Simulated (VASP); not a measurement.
# K2LiAlH6 (Fm-3m) in VASP: further runs

Runs on K2LiAlH6. Level: PBEsol. Tasks: relaxation of the atoms.

All numbers are computed with VASP 6.6.1; they aren't measurements. Logs are shortened: lines on timing, memory, paths and dates and some standing lists are left out, and cuts for length are marked.

## Step 1: The cell of the first run

The structure is cubic, space group Fm-3m (No. 225). Conventional cell: a = 7.391 Å, b = 7.391 Å, c = 7.391 Å, α = 90.00°, β = 90.00°, γ = 90.00°. K (site symmetry -43m) has 12 H at 2.62 Å and 4 Li at 3.20 Å and 4 Al at 3.20 Å within 3.4 Å. Li (site symmetry m-3m) has 6 H at 1.96 Å within 2.6 Å. Al (site symmetry m-3m) has 6 H at 1.74 Å within 2.3 Å. H (site symmetry 4mm) has 1 Al at 1.74 Å and 1 Li at 1.96 Å within 2.3 Å.

## Step 2: Relaxation of the atoms, PBEsol (10.09 Å³/atom)

Input file INCAR:

```
PREC     = Accurate       # precision mode
ENCUT    = 520            # plane-wave cutoff, eV
EDIFF    = 1E-6           # SCF threshold, eV
ISMEAR   = 0              # smearing method
SIGMA    = 0.02           # smearing width, eV
LREAL    = F              # projectors in reciprocal space
LASPH    = T              # aspherical terms in the spheres
NELM     = 80             # most SCF steps
ALGO     = Normal         # electronic algorithm
ISIF     = 2              # what is computed and relaxed
LWAVE    = F              # write WAVECAR
LCHARG   = F              # write CHGCAR
GGA      = PS             # functional
IBRION   = 2              # ionic algorithm
NSW      = 50             # ionic steps
EDIFFG   = -0.01          # ionic threshold
```

Input file KPOINTS:

```
regular mesh
0
Gamma
  6 6 6
```

Input file POSCAR:

```
K2LiAlH6
1.0
    0.0000000000      3.6952789908      3.6952789908
    3.6952789908      0.0000000000      3.6952789908
    3.6952789908      3.6952789908      0.0000000000
K Li Al H
2 1 1 6
Direct
    0.7500000000      0.7500000000      0.7500000000
    0.2500000000      0.2500000000      0.2500000000
    0.5000000000      0.5000000000      0.5000000000
    0.0000000000      0.0000000000      0.0000000000
    0.7645843636      0.2354156364      0.2354156364
    0.7645843636      0.2354156364      0.7645843636
    0.2354156364      0.7645843636      0.7645843636
    0.2354156364      0.7645843636      0.2354156364
    0.2354156364      0.2354156364      0.7645843636
    0.7645843636      0.7645843636      0.2354156364
```

Potentials or basis: VASP PAW PBE potentials, release 64 (K_sv, Li_sv, Al, H).

Started as:

```bash
> cat potpaw_PBE.64/K_sv/POTCAR potpaw_PBE.64/Li_sv/POTCAR potpaw_PBE.64/Al/POTCAR potpaw_PBE.64/H/POTCAR > POTCAR
> mpirun -np 1 vasp_std > vasp.out
```

OUTCAR:

```text
PREC = Accurate
   ENCUT = 520
   EDIFF = 1E-6
   ISMEAR = 0
   LREAL = F
   LASPH = T
   NELM = 80
   ISIF = 2
   GGA = PS
   IBRION = 2
   NSW = 50
   EDIFFG = -0.01

 ion  position               nearest neighbor table
   1  0.750  0.750  0.750-   3 3.20   3 3.20   3 3.20   3 3.20   4 3.20   4 3.20   4 3.20   4 3.20
                             2 3.70   2 3.70   2 3.70   2 3.70   2 3.70   2 3.70
   2  0.250  0.250  0.250-   4 3.20   4 3.20   4 3.20   3 3.20   4 3.20   3 3.20   3 3.20   3 3.20
                             1 3.70   1 3.70   1 3.70   1 3.70   1 3.70   1 3.70
   3  0.500  0.500  0.500-   2 3.20   2 3.20   2 3.20   1 3.20   2 3.20   1 3.20   1 3.20   1 3.20

   4  0.000  0.000  0.000-   5 1.74   6 1.74   7 1.74   8 1.74   9 1.74  10 1.74   1 3.20   1 3.20
                             1 3.20   2 3.20   1 3.20   2 3.20   2 3.20   2 3.20
   5  0.765  0.235  0.235-   4 1.74
   6  0.765  0.235  0.765-   4 1.74
   7  0.235  0.765  0.765-   4 1.74
   8  0.235  0.765  0.235-   4 1.74
   9  0.235  0.235  0.765-   4 1.74
  10  0.765  0.765  0.235-   4 1.74

  LATTYP: Found a face centered cubic cell.
 ALAT       =     7.3905579816

  Lattice vectors:

 A1 = (   0.0000000000,   3.6952789908,   3.6952789908)
 A2 = (   3.6952789908,   0.0000000000,   3.6952789908)
 A3 = (   3.6952789908,   3.6952789908,   0.0000000000)

Analysis of symmetry for initial positions (statically):
=====================================================================
 Subroutine PRICEL returns:
 Original cell was already a primitive cell.

 Routine SETGRP: Setting up the symmetry group for a
 face centered cubic supercell.

 Subroutine GETGRP returns: Found 48 space group operations
 (whereof 48 operations were pure point group operations)
 out of a pool of 48 trial point group operations.

The static configuration has the point symmetry O_h .

Analysis of symmetry for dynamics (positions and initial velocities):
=====================================================================
 Subroutine PRICEL returns:
 Original cell was already a primitive cell.

 Routine SETGRP: Setting up the symmetry group for a
 face centered cubic supercell.

 Subroutine GETGRP returns: Found 48 space group operations
 (whereof 48 operations were pure point group operations)
 out of a pool of 48 trial point group operations.

The dynamic configuration has the point symmetry O_h .

 Subroutine INISYM returns: Found 48 space group operations
 (whereof 48 operations are pure point group operations),
 and found     1 'primitive' translations

----------------------------------------------------------------------------------------
[... 92 lines left out ...]
   ISTART =      0    job   : 0-new  1-cont  2-samecut
   ICHARG =      2    charge: 1-file 2-atom 10-const
   ISPIN  =      1    spin polarized calculation?
   LNONCOLLINEAR =      F non collinear calculations
   LSORBIT =      F    spin-orbit coupling
   LASPH  =      T    aspherical Exc in radial PAW
   ENCUT  =  520.0 eV  38.22 Ry    6.18 a.u.   9.72  9.72  9.72*2*pi/ulx,y,z
   NELM   =     80;   NELMIN=  2; NELMDL= -5     # of ELM steps
   EDIFF  = 0.1E-05   stopping-criterion for ELM
   LREAL  =      F    real-space projection
   EDIFFG = -.1E-01   stopping-criterion for IOM
   NSW    =     50    number of steps for IOM
   IBRION =      2    ionic relax: 0-MD 1-quasi-New 2-CG
   NFREE  =      1    steps in history (QN), initial steepest desc. (CG)
   ISIF   =      2    stress and relaxation
   ISYM   =      2    0-nonsym 1-usesym 2-fastsym
   POTIM  = 0.5000    time-step for ionic-motion
   TEBEG  =    0.0;   TEEND  =   0.0 temperature during run
   PSTRESS=    0.0 pullay stress
   NELECT =      30.0000    total number of electrons
   NUPDOWN=      -1.0000    fix difference up-down
   EMIN   =  10.00;   EMAX   =-10.00  energy-range for DOS
   EFERMI =   0.00;   METHOD = LEGACY
   ISMEAR =     0;   SIGMA  =   0.02  broadening in eV -4-tet -1-fermi 0-gaus
   EFERMI_NEDOS =   21; number of points for ismear=-14 and -15
   IALGO  =     38    algorithm
   IMIX   =      4    mixing-type and parameters
     AMIX     =   0.40;   BMIX     =  1.00
     AMIX_MAG =   1.60;   BMIX_MAG =  1.00
  volume/ion in A,a.u.               =      10.09        68.10
  Fermi-wavevector in a.u.,A,eV,Ry     =   1.092592  2.064700 16.242054  1.193757
  Thomas-Fermi vector in A             =   2.228861
   LORBIT       =      0    0 simple, 1 ext, 2 COOP (PROOUT), +10 PAW based schemes
   GGA     = PS    functional components
   LHFCALC =     F    Hartree Fock is set to
   AEXX    =    0.0000 exact exchange contribution
   IVDW    =     0    specifies the selected vdW correction
   LEPSILON=     F    determine dielectric tensor
   LRPA    =     F    only Hartree local field effects (RPA)
 conjugate gradient relaxation of ions
 non-spin polarized calculation
 Gauss-broadening in eV      SIGMA  =   0.02
  energy-cutoff  :      520.00
  volume of cell :      100.92
 maximum number of plane-waves:      2764
   NGX = 19   NGY = 19   NGZ = 19

--------------------------------------- Ionic step        1  -------------------------------------------

 number of electron      30.0000005 magnetization

 Free energy of the ion-electron system (eV)
  ---------------------------------------------------
  ext. energy  EPLUGINS =         0.00000000
  ---------------------------------------------------
  free energy    TOTEN  =       -30.74094743 eV

  energy without entropy =      -30.74094743  energy(sigma->0) =      -30.74094743

------------------------ aborting loop because EDIFF is reached ----------------------------------------

  FORCE on cell =-STRESS in cart. coord.  units (eV):
  Direction    XX          YY          ZZ          XY          YZ          ZX
  --------------------------------------------------------------------------------------
  -------------------------------------------------------------------------------------
  Total        3.5647338      3.5647338      3.5647338      0.0000000      0.0000000     -0.0000000
  in kB       56.5934275     56.5934275     56.5934275      0.0000000      0.0000000     -0.0000000
  external PRESSURE =      56.5934275 kB  Pullay stress =       0.0000000 kB
[... 75 lines left out ...]
--------------------------------------- Ionic step        3  -------------------------------------------

 number of electron      30.0000004 magnetization

 Free energy of the ion-electron system (eV)
  ---------------------------------------------------
  ext. energy  EPLUGINS =         0.00000000
  ---------------------------------------------------
  free energy    TOTEN  =       -30.74348823 eV

  energy without entropy =      -30.74348823  energy(sigma->0) =      -30.74348823

 E-fermi :   1.3499     XC(G=0):  -9.3264

 val. band max:        1.1587487221   @ k =   0.5000   0.5000   0.0000
 cond. band min:       3.8592512113   @ k =   0.0000   0.0000   0.0000
 fundamental gap:      2.7005024892
 Fermi energy:         1.3499119170

 k-point     1 :       0.0000    0.0000    0.0000
  band No.  band energies     occupation
      1     -43.0547      2.00000
      2     -27.5964      2.00000
      3     -27.4931      2.00000
      4     -11.3716      2.00000
      5     -11.3716      2.00000
      6     -11.3716      2.00000
[... 410 lines left out ...]
  FREE ENERGIE OF THE ION-ELECTRON SYSTEM (eV)
  ---------------------------------------------------
  free  energy   TOTEN  =       -30.7434882269 eV

  energy  without entropy=      -30.7434882269  energy(sigma->0) =      -30.74348823

 reached required accuracy - stopping structural energy minimisation
```

OSZICAR:

```text
N       E                     dE             d eps       ncg     rms          rms(c)
DAV:   1     0.166757090830E+03    0.16676E+03   -0.13501E+04   672   0.131E+03
DAV:   2    -0.175317282735E+02   -0.18429E+03   -0.17869E+03   763   0.344E+02
DAV:   3    -0.322797356990E+02   -0.14748E+02   -0.14691E+02  1222   0.763E+01
DAV:   4    -0.329418403202E+02   -0.66210E+00   -0.65931E+00   950   0.145E+01
[... 18 lines left out ...]
DAV:   1    -0.307438052694E+02   -0.10500E-02   -0.63161E-02   732   0.123E+00    0.862E-02
DAV:   2    -0.307435469933E+02    0.25828E-03   -0.10039E-03   735   0.144E-01    0.417E-02
DAV:   3    -0.307434873260E+02    0.59667E-04   -0.28919E-04   841   0.560E-02    0.126E-02
DAV:   4    -0.307434880788E+02   -0.75287E-06   -0.10694E-05   676   0.169E-02    0.374E-03
DAV:   5    -0.307434882269E+02   -0.14807E-06   -0.56291E-07   579   0.368E-03
   3 F= -.30743488E+02 E0= -.30743488E+02  d E =-.254080E-02
```

It took 45 s on 1 thread of AMD EPYC 9R45 (Zen 5), shared host; peak memory 0.23 GiB.

Results:

```yaml
Free_energy: -30.7435 eV
Energy_gained_by_relaxing: 0.3 meV/atom
Ionic_steps: 3
Largest_force_after_relaxing: 0.004 eV/Å
Band_gap_on_the_k_mesh: 2.70 eV (least direct gap 3.41 eV)
```

Forces in eV/Å, atoms in the order of the input:
```
K    0.000  0.000  0.000
K    0.000  0.000  0.000
Li   0.000  0.000  0.000
Al   0.000  0.000  0.000
H   -0.004  0.000  0.000
H    0.000  0.004  0.000
H    0.004  0.000  0.000
H    0.000 -0.004  0.000
H    0.000  0.000 -0.004
H    0.000  0.000  0.004
```

The path:
| step | energy change (eV) | largest force (eV/Å) | pressure (GPa) |
| --- | --- | --- | --- |
| 1 | 0.0000 | 0.0903 | 5.66 |
| 2 | -0.0018 | 0.0485 | 5.53 |
| 3 | -0.0025 | 0.0035 | 5.38 |

Final structure:
```
CELL_PARAMETERS angstrom
0.00000 3.69528 3.69528
3.69528 0.00000 3.69528
3.69528 3.69528 0.00000
ATOMIC_POSITIONS crystal
K 0.75000 0.75000 0.75000
K 0.25000 0.25000 0.25000
Li 0.50000 0.50000 0.50000
Al 0.00000 0.00000 0.00000
H 0.76325 0.23675 0.23675
H 0.76325 0.23675 0.76325
H 0.23675 0.76325 0.76325
H 0.23675 0.76325 0.23675
H 0.23675 0.23675 0.76325
H 0.76325 0.76325 0.23675
```

Caveat: the cutoff is under 1.25 times the usual one of these potentials, so pressure, stress and relaxed cells hold a basis-set (Pulay) error; the PAW data sets were made with another functional, which shifts forces and pressure a little. A k mesh can miss the band edges.

## Step 3: Relaxation of the atoms, PBEsol (10.44 Å³/atom)

This run uses another cell than the first one, of 10.44 Å³/atom.

Input file INCAR:

```
PREC     = Accurate       # precision mode
ENCUT    = 520            # plane-wave cutoff, eV
EDIFF    = 1E-7           # SCF threshold, eV
ISMEAR   = 0              # smearing method
SIGMA    = 0.02           # smearing width, eV
LREAL    = False          # projectors in reciprocal space
LASPH    = True           # aspherical terms in the spheres
NELM     = 80             # most SCF steps
ALGO     = Normal         # electronic algorithm
ISIF     = 2              # what is computed and relaxed
LWAVE    = False          # write WAVECAR
LCHARG   = False          # write CHGCAR
GGA      = PS             # functional
IBRION   = 2              # ionic algorithm
NSW      = 50             # ionic steps
EDIFFG   = -0.01          # ionic threshold
```

KPOINTS is that of step 2.

Input file POSCAR:

```
K2LiAlH6
1.0
    0.0000000000      3.7368024550      3.7368024550
    3.7368024550      0.0000000000      3.7368024550
    3.7368024550      3.7368024550      0.0000000000
K Li Al H
2 1 1 6
Direct
    0.7500000000      0.7500000000      0.7500000000
    0.2500000000      0.2500000000      0.2500000000
    0.5000000000      0.5000000000      0.5000000000
    0.0000000000      0.0000000000      0.0000000000
    0.7659425017      0.2340574983      0.2340574983
    0.7659425017      0.2340574983      0.7659425017
    0.2340574983      0.7659425017      0.7659425017
    0.2340574983      0.7659425017      0.2340574983
    0.2340574983      0.2340574983      0.7659425017
    0.7659425017      0.7659425017      0.2340574983
```

Potentials or basis: VASP PAW PBE potentials, release 64 (K_sv, Li_sv, Al, H).

Started as:

```bash
> cat potpaw_PBE.64/K_sv/POTCAR potpaw_PBE.64/Li_sv/POTCAR potpaw_PBE.64/Al/POTCAR potpaw_PBE.64/H/POTCAR > POTCAR
> mpirun -np 1 vasp_std > vasp.out
```

It took 54 s on 1 thread of AMD EPYC 9R45 (Zen 5), shared host; peak memory 0.23 GiB.

The run converged. Its results:

| Quantity | Value |
| --- | --- |
| Free energy | -30.8439 eV |
| Energy gained by relaxing | 0.2 meV/atom |
| Ionic steps | 3 |
| Band gap on the k mesh | 2.60 eV (least direct gap 3.27 eV) |

The path:
```csv
step,energy change (eV),largest force (eV/Å),pressure (GPa)
1,0.0000,0.0847,3.97
2,-0.0016,0.0470,3.86
3,-0.0023,0.0006,3.72
```

Final structure:
```
K Li Al H
1.0
     0.00000    3.73680    3.73680
     3.73680    0.00000    3.73680
     3.73680    3.73680    0.00000
K Li Al H
2 1 1 6
Cartesian
  5.6052 5.6052 5.6052
  1.8684 1.8684 1.8684
  3.7368 3.7368 3.7368
  0.0000 0.0000 0.0000
  1.7584 3.7368 3.7368
  3.7368 5.7152 3.7368
  5.7152 3.7368 3.7368
  3.7368 1.7584 3.7368
  3.7368 3.7368 1.7584
  3.7368 3.7368 5.7152
```

Levels at points of the mesh, in eV from the valence-band top:
```
           k point  band 11  band 12  band 13  band 14  band 15  band 16  band 17  band 18  band 19  band 20
(0.00, 0.00, 0.00)    -3.11    -3.11    -3.11    -0.67    -0.67     2.60     5.56     5.56     5.56     6.26
(0.50, 0.00, 0.00)    -3.96    -2.41    -2.41    -1.38    -1.38     3.27     4.25     6.16     6.16     6.71
(0.50, 0.50, 0.00)    -3.77    -2.67    -2.67    -2.49     0.00     3.59     4.94     4.94     5.69     6.86
```

Caveat: the cutoff is under 1.25 times the usual one of these potentials, so pressure, stress and relaxed cells hold a basis-set (Pulay) error; the PAW data sets were made with another functional, which shifts forces and pressure a little. A k mesh can miss the band edges.
